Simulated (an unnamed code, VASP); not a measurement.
## Cross-check of TaC between VASP and the unnamed code

Aim: how closely do two programs agree when they are given the same cell, functional and k mesh? The cell is taken from a series of runs on this material, whose earlier steps may have relaxed, scaled, displaced or heated it; both programs get it as it stands.

Program: the unnamed code. Level of theory: plane waves, with VASP 6.6.1 beside it; LDA. Results are calculated unless marked as measured.

## Step 1: Starting point

The structure is orthorhombic, space group Immm (No. 71). Conventional cell: a = 3.090 Å, b = 3.134 Å, c = 4.417 Å, α = 90.00°, β = 90.00°, γ = 90.00°. C has 6 Ta at 2.20 to 2.21 Å nearest. Nearest to Ta lie 6 C at 2.20 to 2.21 Å. Farther neighbours are not listed.

As a file:

```xyz
2
Lattice="-0.0155 2.2003 2.2085 2.2003 -0.0155 2.2085 2.1848 2.1848 0.0000" Properties=species:S:1:pos:R:3 pbc="T T T"
C     2.1848    2.1848    2.2085
Ta    0.0000    0.0000    0.0000
```

## Step 2: VASP: zone-centre phonons, LDA

Second derivatives magnify differences that forces hide, and they need a tight electronic threshold.

Lines of VASP's logs that name or quote its potential files are left out.

File INCAR:

```
SYSTEM = TaC
PREC = Accurate
ENCUT = 600
EDIFF = 1E-08
NELM = 120
ISMEAR = 1
SIGMA = 0.2
LREAL = .FALSE.
ALGO = Normal
GGA = CA
NBANDS = 13
LASPH = .TRUE.
LORBIT = 11
LWAVE = .FALSE.
LCHARG = .FALSE.
ISIF = 2
IBRION = 8
GGA_COMPAT = .FALSE.
KPAR = 2
```

File POSCAR:

```
TaC
1.0
   -0.0155106774      2.2003262151      2.2085480073
    2.2003262151     -0.0155106774      2.2085480073
    2.1848155377      2.1848155377      0.0000000000
C Ta
1 1
Direct
    0.5000000000      0.5000000000      0.5000000000
    0.0000000000      0.0000000000      0.0000000000
```

File KPOINTS:

```
Automatic mesh
0
Gamma
16 16 16
0 0 0
```

Potentials, in the order of the species: C and Ta_pv (LDA family, release 64).

On the command line:

```sh
mpirun -np 2 vasp_std
```

Numbers of over 12 decimals in the logs are rounded to 6 here.

Log:

```text
[banner, memory and clock lines left out]
running    2 mpi-ranks, on    1 nodes
 distrk:  each k-point on    1 cores,    2 groups
 distr:  one band on    1 cores,    1 groups

 POSCAR found type information on POSCAR C Ta
 POSCAR found :  2 types and       2 ions
 LDA part: xc-table for (Slater(with rela. corr.)+CA(PZ))
 , standard interpolation
 POSCAR, INCAR and KPOINTS ok, starting setup
 FFT: planning ... GRIDC
 FFT: planning ... GRID_SOFT
 FFT: planning ... GRID
 WAVECAR not read
 entering main loop
       N       E                     dE             d eps       ncg     rms          rms(c)
DAV:   1     0.865003500904E+02    0.86500E+02   -0.86573E+03 16162   0.126E+03
DAV:   2    -0.247486853508E+02   -0.11125E+03   -0.10633E+03 19305   0.318E+02
DAV:   3    -0.277579214106E+02   -0.30092E+01   -0.29757E+01 20045   0.467E+01
DAV:   4    -0.277807872740E+02   -0.22866E-01   -0.22780E-01 17772   0.434E+00
DAV:   5    -0.277809468102E+02   -0.15954E-03   -0.15952E-03 19944   0.333E-01    0.259E+01
DAV:   6    -0.243701303423E+02    0.34108E+01   -0.92465E+00 18825   0.272E+01    0.962E+00
DAV:   7    -0.243256704196E+02    0.44460E-01   -0.45215E-01 18926   0.527E+00    0.618E+00
DAV:   8    -0.242938366746E+02    0.31834E-01   -0.10714E-01 19186   0.230E+00    0.106E+00
DAV:   9    -0.242884661715E+02    0.53705E-02   -0.13900E-02 18711   0.727E-01    0.113E-01
DAV:  10    -0.242884431208E+02    0.23051E-04   -0.71304E-04 19566   0.322E-01    0.428E-02
DAV:  11    -0.242883950696E+02    0.48051E-04   -0.84418E-05 19371   0.804E-02    0.830E-03
DAV:  12    -0.242883953931E+02   -0.32356E-06   -0.10657E-05 19021   0.280E-02    0.505E-03
DAV:  13    -0.242883952809E+02    0.11225E-06   -0.13089E-07 20119   0.342E-03    0.382E-03
DAV:  14    -0.242883952080E+02    0.72926E-07   -0.18234E-07 19036   0.285E-03    0.346E-04
DAV:  15    -0.242883952078E+02    0.15120E-09   -0.54210E-09 10096   0.620E-04
   1 F= -.24288395E+02 E0= -.24289230E+02  d E =0.250508E-02
 Linear response reoptimize wavefunctions to high precision
DAV:   1    -0.242883952078E+02   -0.17963E-10   -0.65159E-10 12758   0.211E-04
 Linear response DOF=           4
 Linear response progress:
  Degree of freedom:   1/  4
       N       E                     dE             d eps       ncg     rms          rms(c)
RMM:   1    -0.125086662243E+00   -0.12509E+00    0.25352E-02 63052   0.220E+00
RMM:   2    -0.119994515413E+00    0.50921E-02   -0.34962E-03 49351   0.412E-01    0.162E-01
RMM:   3    -0.120253337545E+00   -0.25882E-03   -0.96019E-04 43715   0.193E-01    0.751E-02
RMM:   4    -0.121137414642E+00   -0.88408E-03   -0.50603E-04 46062   0.134E-01    0.164E-02
RMM:   5    -0.121166486452E+00   -0.29072E-04   -0.20412E-05 51376   0.346E-02    0.357E-03
RMM:   6    -0.121178804474E+00   -0.12318E-04   -0.16068E-06 52573   0.786E-03    0.129E-03
RMM:   7    -0.121169400637E+00    0.94038E-05   -0.18365E-07 53521   0.234E-03    0.236E-04
RMM:   8    -0.121171592260E+00   -0.21916E-05   -0.46253E-08 54834   0.777E-04    0.114E-04
RMM:   9    -0.121170641592E+00    0.95067E-06   -0.84018E-09 54152   0.276E-04    0.155E-05
RMM:  10    -0.121170502302E+00    0.13929E-06   -0.22885E-08 59686   0.947E-05    0.696E-06
RMM:  11    -0.121170545790E+00   -0.43488E-07   -0.12923E-08 57030   0.316E-05    0.190E-06
RMM:  12    -0.121170570368E+00   -0.24579E-07    0.91675E-10 55190   0.144E-05    0.569E-07
RMM:  13    -0.121170570576E+00   -0.20723E-09   -0.25239E-09 41639   0.718E-06    0.369E-07
 first order change of Fermi-energy   0.35432E-04
 force on displaced ion       1 direction 1 : -14.261  -0.075   0.000
 Linear response progress:
  Degree of freedom:   2/  4
       N       E                     dE             d eps       ncg     rms          rms(c)
RMM:   1    -0.124425753031E+00   -0.12443E+00    0.29343E-02 35485   0.218E+00
RMM:   2    -0.119771234378E+00    0.46545E-02   -0.34296E-03 27823   0.407E-01    0.161E-01
RMM:   3    -0.120031135318E+00   -0.25990E-03   -0.94264E-04 24523   0.191E-01    0.745E-02
RMM:   4    -0.120909575001E+00   -0.87844E-03   -0.49933E-04 25714   0.133E-01    0.162E-02
RMM:   5    -0.120936158259E+00   -0.26583E-04   -0.19670E-05 28916   0.340E-02    0.350E-03
RMM:   6    -0.120947295434E+00   -0.11137E-04   -0.15105E-06 29405   0.766E-03    0.124E-03
RMM:   7    -0.120938108190E+00    0.91872E-05   -0.18769E-07 29796   0.230E-03    0.230E-04
RMM:   8    -0.120940434407E+00   -0.23262E-05   -0.50380E-08 30337   0.776E-04    0.114E-04
RMM:   9    -0.120939201082E+00    0.12333E-05    0.13069E-08 29375   0.296E-04    0.143E-05
RMM:  10    -0.120939110805E+00    0.90277E-07   -0.83452E-09 33224   0.960E-05    0.776E-06
RMM:  11    -0.120939183375E+00   -0.72571E-07   -0.14317E-08 30769   0.340E-05    0.178E-06
RMM:  12    -0.120939206228E+00   -0.22853E-07    0.10951E-09 31548   0.148E-05    0.731E-07
RMM:  13    -0.120939206648E+00   -0.42000E-09   -0.44438E-09 23237   0.690E-06    0.314E-07
 first order change of Fermi-energy   0.41621E-04
 force on displaced ion       1 direction 3 :   0.000   0.000 -13.567
 Linear response progress:
  Degree of freedom:   3/  4
       N       E                     dE             d eps       ncg     rms          rms(c)
RMM:   1    -0.138942867565E+00   -0.13894E+00    0.10845E+01 29325   0.260E+01
RMM:   2    -0.168354980940E+00   -0.29412E-01   -0.29084E-02 45591   0.160E+00    0.121E-01
RMM:   3    -0.167358837937E+00    0.99614E-03   -0.13753E-03 52778   0.258E-01    0.591E-02
RMM:   4    -0.166655208805E+00    0.70363E-03   -0.23492E-04 56986   0.111E-01    0.212E-02
RMM:   5    -0.166448079079E+00    0.20713E-03   -0.23980E-05 57602   0.283E-02    0.404E-03
RMM:   6    -0.166441398421E+00    0.66807E-05   -0.49389E-06 57091   0.949E-03    0.105E-03
RMM:   7    -0.166437683810E+00    0.37146E-05   -0.45816E-07 59689   0.321E-03    0.386E-04
RMM:   8    -0.166438907927E+00   -0.12241E-05   -0.86362E-07 59804   0.137E-03    0.132E-04
RMM:   9    -0.166440089201E+00   -0.11813E-05   -0.49648E-07 59155   0.641E-04    0.513E-05
RMM:  10    -0.166440688457E+00   -0.59926E-06   -0.26531E-07 55520   0.369E-04    0.179E-05
RMM:  11    -0.166440828111E+00   -0.13965E-06   -0.14358E-07 62102   0.197E-04    0.899E-06
RMM:  12    -0.166440905319E+00   -0.77209E-07   -0.67043E-08 61052   0.111E-04    0.149E-06
RMM:  13    -0.166440905139E+00    0.18078E-09   -0.41767E-08 57423   0.663E-05    0.244E-06
 first order change of Fermi-energy   0.25325E-03
 force on displaced ion       2 direction 1 : -14.260  -0.076   0.000
 Linear response progress:
  Degree of freedom:   4/  4
       N       E                     dE             d eps       ncg     rms          rms(c)
RMM:   1    -0.139643627251E+00   -0.13964E+00    0.10793E+01 16721   0.259E+01
RMM:   2    -0.168820505125E+00   -0.29177E-01   -0.28969E-02 25699   0.159E+00    0.119E-01
RMM:   3    -0.167845355112E+00    0.97515E-03   -0.13458E-03 29608   0.254E-01    0.579E-02
RMM:   4    -0.167150935198E+00    0.69442E-03   -0.22155E-04 31701   0.108E-01    0.209E-02
RMM:   5    -0.166942702622E+00    0.20823E-03   -0.23383E-05 32074   0.277E-02    0.394E-03
RMM:   6    -0.166937426950E+00    0.52757E-05   -0.41265E-06 31770   0.938E-03    0.102E-03
RMM:   7    -0.166933982419E+00    0.34445E-05   -0.24156E-06 33324   0.317E-03    0.375E-04
RMM:   8    -0.166935433958E+00   -0.14515E-05   -0.50532E-07 33046   0.137E-03    0.107E-04
RMM:   9    -0.166936405165E+00   -0.97121E-06   -0.23803E-07 32159   0.640E-04    0.498E-05
RMM:  10    -0.166936966037E+00   -0.56087E-06   -0.20959E-07 31965   0.353E-04    0.175E-05
RMM:  11    -0.166937132175E+00   -0.16614E-06   -0.72176E-08 33765   0.191E-04    0.475E-06
RMM:  12    -0.166937175056E+00   -0.42881E-07   -0.56910E-08 35467   0.105E-04    0.179E-06
RMM:  13    -0.166937156258E+00    0.18798E-07   -0.24952E-08 31122   0.637E-05    0.408E-06
RMM:  14    -0.166937172763E+00   -0.16504E-07   -0.18575E-08 27426   0.405E-05    0.374E-06
RMM:  15    -0.166937199618E+00   -0.26855E-07   -0.89248E-09 29579   0.288E-05    0.239E-06
RMM:  16    -0.166937201043E+00   -0.14254E-08   -0.49581E-09 21857   0.184E-05    0.263E-06
 first order change of Fermi-energy   0.20526E-03
 force on displaced ion       2 direction 3 :   0.000   0.000 -13.566
 Linear response finished
```

Parts of OUTCAR (step 2):

```text
ion  position               nearest neighbor table
   1  0.500  0.500  0.500-   2 2.20   2 2.20   2 2.20   2 2.20   2 2.21   2 2.21
   2  0.000  0.000  0.000-   1 2.20   1 2.20   1 2.20   1 2.20   1 2.21   1 2.21

  LATTYP: Found a body centered orthorhombic cell.
 ALAT       =     3.0897957647
 B/A-ratio  =     1.0141986151
 C/A-ratio  =     1.4295753995

 Subroutine GETGRP returns: Found  8 space group operations
 (whereof  8 operations were pure point group operations)

The static configuration has the point symmetry D_2h.

 Found    621 irreducible k-points:

   k-points           NKPTS =    621   k-points in BZ     NKDIM =    621   number of bands    NBANDS=     13

   dimension x,y,z NGX =    28 NGY =   28 NGZ =   28
   dimension x,y,z NGXF=    56 NGYF=   56 NGZF=   56

   ENCUT  =  600.0 eV  44.10 Ry    6.64 a.u.   6.23  6.23  6.17*2*pi/ulx,y,z

   NELECT =      15.0000    total number of electrons

 k-points in reciprocal lattice and weights: Automatic mesh
   0.00000000  0.00000000  0.00000000       0.000
   0.06250000 -0.00000000  0.00000000       0.001
   0.12500000 -0.00000000  0.00000000       0.001
   0.18750000  0.00000000  0.00000000       0.001
   0.25000000 -0.00000000  0.00000000       0.001
   0.31250000 -0.00000000  0.00000000       0.001
   0.37500000  0.00000000  0.00000000       0.001
   0.43750000  0.00000000  0.00000000       0.001
   0.50000000 -0.00000000  0.00000000       0.000
[...]
0.25000000  0.25000000  0.50000000       0.000
  -0.25000000  0.25000000  0.50000000       0.000

 average (electrostatic) potential at core
       1 -50.5519       2 -35.1695

  Total        0.6223310      0.6223310      0.2337921      0.3855674      0.0000000      0.0000000
  in kB       46.6275513     46.6275513     17.5166448     28.8882700      0.0000000      0.0000000
  external PRESSURE =      36.9239158 kB  Pullay stress =       0.0000000 kB

  energy-cutoff  :      600.00
  volume of cell :       21.38
      direct lattice vectors                 reciprocal lattice vectors
    -0.015510677  2.200326215  2.208548007    -0.225648378  0.225648378  0.226393086
     2.200326215 -0.015510677  2.208548007     0.225648378 -0.225648378  0.226393086
     2.184815538  2.184815538  0.000000000     0.228852272  0.228852272 -0.226393086

 POSITION                                       TOTAL-FORCE (eV/Angst)
 -----------------------------------------------------------------------------------
      2.18482      2.18482      2.20855         0.000000     -0.000000      0.000000
      0.00000      0.00000      0.00000        -0.000000      0.000000     -0.000000
 -----------------------------------------------------------------------------------
    total drift:                                0.000000      0.000000      0.000000

 Eigenvectors and eigenvalues of the dynamical matrix
 ----------------------------------------------------

   1 f  =   17.637174 THz   110.817632 2PiTHz  588.312794 cm-1    72.941457 meV
             X         Y         Z           dx          dy          dz
      2.184816  2.184816  2.208548    -0.684745   -0.684745    0.000000
      0.000000  0.000000  0.000000     0.176422    0.176422    0.000000

   2 f  =   17.544687 THz   110.236522 2PiTHz  585.227778 cm-1    72.558964 meV
             X         Y         Z           dx          dy          dz
      2.184816  2.184816  2.208548    -0.684750    0.684750   -0.000000
      0.000000  0.000000  0.000000     0.176403   -0.176403    0.000000

   3 f  =   17.157867 THz   107.806060 2PiTHz  572.324850 cm-1    70.959206 meV
             X         Y         Z           dx          dy          dz
      2.184816  2.184816  2.208548     0.000000    0.000000    0.968381
      0.000000  0.000000  0.000000     0.000000   -0.000000   -0.249477

   4 f/i=    0.000107 THz     0.000673 2PiTHz    0.003572 cm-1     0.000443 meV
             X         Y         Z           dx          dy          dz
      2.184816  2.184816  2.208548    -0.176422   -0.176422    0.000000
      0.000000  0.000000  0.000000    -0.684745   -0.684745    0.000000

   5 f/i=    0.000265 THz     0.001666 2PiTHz    0.008845 cm-1     0.001097 meV
             X         Y         Z           dx          dy          dz
      2.184816  2.184816  2.208548     0.000000    0.000000    0.249477
      0.000000  0.000000  0.000000     0.000000    0.000000    0.968381

   6 f/i=    0.000376 THz     0.002363 2PiTHz    0.012543 cm-1     0.001555 meV
             X         Y         Z           dx          dy          dz
      2.184816  2.184816  2.208548     0.176403   -0.176403   -0.000000
      0.000000  0.000000  0.000000     0.684749   -0.684750   -0.000000

 ELASTIC MODULI CONTR FROM IONIC RELAXATION (kBar)
 Direction    XX          YY          ZZ          XY          YZ          ZX
 --------------------------------------------------------------------------------
 XX           0.0000      0.0000      0.0000      0.0000      0.0000      0.0000
 YY           0.0000      0.0000      0.0000      0.0000      0.0000      0.0000
 ZZ           0.0000      0.0000      0.0000      0.0000      0.0000      0.0000
 XY           0.0000      0.0000      0.0000      0.0000      0.0000      0.0000
 YZ           0.0000      0.0000      0.0000      0.0000      0.0000      0.0000
 ZX           0.0000      0.0000      0.0000      0.0000      0.0000      0.0000
 --------------------------------------------------------------------------------
```

Energies printed during the response cycles are not total energies of the cell.

(Continued in part 2 of 2.)

[Lines on the potential files, build, host, timing and source positions are cut from VASP's logs without a mark.]

[Logs are printed without paths, hosts, clocks, repeated set-up lines and the standing remarks that a program may print on its own settings, such as how far it seeks lower states.]

[Hosts, paths, dates, database ids (printed as entryN), source tags and the programs' standing remarks are cut or masked in the printed files.]

[VASP runs that did not converge can be left out without a line of their own.]
